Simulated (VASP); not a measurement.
# Si (Immm) in VASP: a series of runs, part 2 of 2

VASP 6.6.1. Earlier steps stand in the parts before.

## 3. Single point, PBE (strain +0.0050 x Voigt [1, -1, 0, 0, 0, 0])

INCAR

```
PREC = Accurate ; ENCUT = 520
EDIFF = 1E-6 ; ISMEAR = 0
SIGMA = 0.05 ; LREAL = False
LASPH = True ; NELM = 60
ALGO = Normal ; ISIF = 2
LWAVE = False ; LCHARG = False
GGA = PE ; NBANDS = 16
```

KPOINTS

```
Automatic mesh
0
Gamma
  10 10 10
```

POSCAR

```
Si
1.0
   -3.3624929950      3.3290353532      1.9305129928
    3.3624929950     -3.3290353532      1.9305129928
    3.3624929950      3.3290353532     -1.9305129928
Si
4
Direct
    0.1786098831      0.1786098831      0.3572197663
    0.8213901169      0.8213901169      0.6427802337
    0.1786098831      0.8213901169      0.0000000000
    0.8213901169      0.1786098831      0.0000000000
```

Potentials or basis: VASP PAW PBE potentials, release 64 (Si).

Launch:

```console
$ cat potpaw_PBE.64/Si/POTCAR > POTCAR
$ mpirun -np 1 vasp_std > vasp.out
```

OUTCAR:

```text
PREC = Accurate
   ENCUT = 520
   EDIFF = 1E-6
   ISMEAR = 0
   LREAL = False
   LASPH = True
   NELM = 60
   ISIF = 2
   GGA = PE

 ion  position               nearest neighbor table
   1  0.179  0.179  0.357-   2 2.36   2 2.36   4 2.38   3 2.40
   2  0.821  0.821  0.643-   1 2.36   1 2.36   3 2.38   4 2.40
   3  0.179  0.821  0.000-   4 2.36   4 2.36   2 2.38   1 2.40
   4  0.821  0.179  0.000-   3 2.36   3 2.36   1 2.38   2 2.40

  LATTYP: Found a body centered orthorhombic cell.
 ALAT       =     3.8610259856
 B/A-ratio  =     1.7244304315
 C/A-ratio  =     1.7417613906

  Lattice vectors:

 A1 = (  -3.3624929950,   3.3290353532,  -1.9305129928)
 A2 = (  -3.3624929950,  -3.3290353532,   1.9305129928)
 A3 = (   3.3624929950,   3.3290353532,   1.9305129928)

Analysis of symmetry for initial positions (statically):
=====================================================================
 Subroutine PRICEL returns:
 Original cell was already a primitive cell.

 Routine SETGRP: Setting up the symmetry group for a
 body centered orthorhombic supercell.

[... 167 lines left out ...]
  free energy    TOTEN  =       -21.29302049 eV

  energy without entropy =      -21.29302049  energy(sigma->0) =      -21.29302049

 E-fermi :   5.4846     XC(G=0):  -9.0189

 val. band max:        5.3012020616   @ k =   0.5000   0.5000   0.5000
 cond. band min:       5.6812313189   @ k =  -0.1000  -0.2000   0.1000
 fundamental gap:      0.3800292573
 Fermi energy:         5.4845952829

 k-point     1 :       0.0000    0.0000    0.0000
  band No.  band energies     occupation
      1      -6.6456      2.00000
      2      -2.4974      2.00000
      3      -0.3009      2.00000
      4      -0.1891      2.00000
      5       1.5876      2.00000
      6       3.8021      2.00000
[... 433 lines left out ...]
      3      -0.5276      2.00000
      4       0.3633      2.00000
      5       2.7513      2.00000
      6       2.9234      2.00000
[... 8 lines left out ...]
     15      11.3325      0.00000
     16      11.7905      0.00000

 [... further k-points ...]
[... 5 lines left out ...]
  --------------------------------------------------------------------------------------
  -------------------------------------------------------------------------------------
  Total       -0.5153026      0.4612732     -0.0425534      0.0000000      0.0000000      0.0000000
  in kB       -9.5512542      8.5498071     -0.7887367      0.0000000      0.0000000      0.0000000
  external PRESSURE =      -0.5967279 kB  Pullay stress =       0.0000000 kB

 VOLUME and BASIS-vectors are now :
 -----------------------------------------------------------------------------
  energy-cutoff  :      520.00
  volume of cell :       86.44
      direct lattice vectors                 reciprocal lattice vectors
    -3.362492995  3.329035353  1.930512993     0.000000000  0.150193659  0.258998516
     3.362492995 -3.329035353  1.930512993     0.148699195  0.000000000  0.258998516
     3.362492995  3.329035353 -1.930512993     0.148699195  0.150193659  0.000000000

 POSITION                                       TOTAL-FORCE (eV/Angst)
 -----------------------------------------------------------------------------------
      1.20115      1.18920     -0.00000        -0.072127      0.076908      0.000000
      2.16134      2.13984      1.93051         0.072127     -0.076908     -0.000000
      2.16134     -2.13984      1.93051         0.072127      0.076908     -0.000000
     -2.16134      2.13984      1.93051        -0.072127     -0.076908      0.000000
 -----------------------------------------------------------------------------------
    total drift:                               -0.000000     -0.000000     -0.000000

  FREE ENERGIE OF THE ION-ELECTRON SYSTEM (eV)
  ---------------------------------------------------
  free  energy   TOTEN  =       -21.2930204939 eV

  energy  without entropy=      -21.2930204939  energy(sigma->0) =      -21.29302049
```

stdout:

```text
POSCAR found type information on POSCAR Si
 POSCAR found :  1 types and       4 ions
 scaLAPACK will be used
 LDA part: xc-table for (Slater+PW92), standard interpolation
 POSCAR, INCAR and KPOINTS ok, starting setup
 FFT: planning ... GRIDC
 FFT: planning ... GRID_SOFT
 FFT: planning ... GRID
 WAVECAR not read
 entering main loop
```

Run time: 2.1 min. Hardware: 1 thread of AMD EPYC 9R45 (Zen 5), shared host; peak memory 0.3 GiB.

What came out:

| Property | Result |
| --- | --- |
| Free energy | -21.2930 eV |
| Pressure | -0.1 GPa |
| Largest force | 0.105 eV/Å |
| Band gap on the k mesh | 0.38 eV (least direct gap 0.42 eV) |

Forces on the atoms (eV/Å):
```
Si  -0.072  0.077  0.000
Si   0.072 -0.077  0.000
Si   0.072  0.077  0.000
Si  -0.072 -0.077  0.000
```

Stress tensor (GPa, compression positive):
```
-0.96  0.00  0.00
 0.00  0.85  0.00
 0.00  0.00 -0.08
```

Levels at points of the mesh, in eV from the valence-band top:
```tsv
k point	band 6	band 7	band 8	band 9	band 10	band 11
(0.00, 0.00, 0.00)	-1.50	-1.43	-0.57	1.43	1.44	1.65
(0.50, 0.00, 0.00)	-3.41	-2.32	-1.44	0.91	2.35	3.03
(0.00, 0.50, 0.00)	-3.47	-2.37	-1.41	0.83	2.33	3.02
(0.50, 0.50, 0.00)	-1.97	-1.86	-1.59	1.62	1.93	1.95
(0.50, 0.50, 0.50)	-0.22	-0.05	0.00	0.42	3.00	3.44
```

Caveat: the cell differs from its parent crystal (strain +0.0050 x Voigt [1, -1, 0, 0, 0, 0]); semilocal functionals underestimate gaps, and a narrow one can read as zero.
